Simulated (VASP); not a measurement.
Write the native input for VASP 6.6.1 that does the following.

```
Task                   : single point
Functional             : r2SCAN
Potentials or basis    : VASP PAW PBE potentials, release 64 (Au, B)
Cutoff                 : 460 eV
k mesh                 : 12 × 11 × 1
Occupations            : gaussian, width 0.1 eV
Spin                   : no spin polarisation
Dipole correction      : yes
Further INCAR settings : ALGO = Normal; EDIFF = 1e-06; NBANDS = 38
```

System: BAu5, a slab with vacuum.

```xyz
6
Lattice="2.8399 0.0000 0.0000 -1.4199 2.5507 0.0000 0.0000 0.0000 28.7137" Properties=species:S:1:pos:R:3 pbc="T T T"
Au    0.0000    1.7133    8.5000
Au    1.4199    0.8374   10.9284
Au    0.0272    1.7298   13.3572
Au    1.4187    0.8329   15.8094
Au    0.0030    1.7099   18.3330
B     0.0037    0.0492   19.7022
```

These files were run (other wordings do the same):

POSCAR

```
BAu5
1.0
    2.8398620076      0.0000000000      0.0000000000
   -1.4199310038      2.5507036500      0.0000000000
    0.0000000000      0.0000000000     28.7136780686
Au B
5 1
Direct
    0.3358534942      0.6717069885      0.2960261649
    0.6641465058      0.3282930115      0.3805997787
    0.3486605675      0.6781605414      0.4651855451
    0.6628366973      0.3265486857      0.5505881345
    0.3362171427      0.6703537406      0.6384745769
    0.0109593214      0.0192875733      0.6861622125
```

INCAR.step1

```
  PREC = Accurate
  ENCUT = 460
  ISMEAR = 0
  SIGMA = 0.1
  LREAL = F
  LASPH = T
  NELM = 120
  LDIPOL = T
  IDIPOL = 3
  DIPOL = 0.5 0.5 0.503
  NBANDS = 38
  GGA = PE
  ALGO = Normal
  EDIFF = 1E-5
  LWAVE = T
  LCHARG = F
  GGA_COMPAT = F
  NELMDL = -8
```

INCAR.step2

```
  PREC = Accurate
  ENCUT = 460
  EDIFF = 1E-6
  ISMEAR = 0
  SIGMA = 0.1
  LREAL = F
  LASPH = T
  NELM = 120
  ALGO = Normal
  ISIF = 2
  LWAVE = F
  LCHARG = F
  LDIPOL = T
  IDIPOL = 3
  DIPOL = 0.5 0.5 0.503
  METAGGA = R2SCAN
  LMIXTAU = T
  NBANDS = 38
  ISTART = 1
  GGA_COMPAT = F
```

KPOINTS

```
Automatic mesh
0
Gamma
  12 11 1
```

Potentials or basis: VASP PAW PBE potentials, release 64 (Au, B).

Launch:

```bash
$ cat potpaw_PBE.64/Au/POTCAR potpaw_PBE.64/B/POTCAR > POTCAR
$ cp INCAR.step1 INCAR
$ mpirun -np 1 vasp_std > vasp.out
$ cp INCAR.step2 INCAR
$ mpirun -np 1 vasp_std > vasp.out
```

Results of the run:

The largest force is 0.087 eV/Å and the band gap on the k mesh is zero (bands 29 and 30 overlap by 4.41 eV).

Caveat: the PAW data sets were made with another functional, which shifts forces and pressure a little; spin-orbit coupling is left out, which moves the levels of the heavy elements.

It took 91 min on 1 thread of Oxide Virtual Turin-like Processor, on a shared host, peak memory 0.5 GiB.
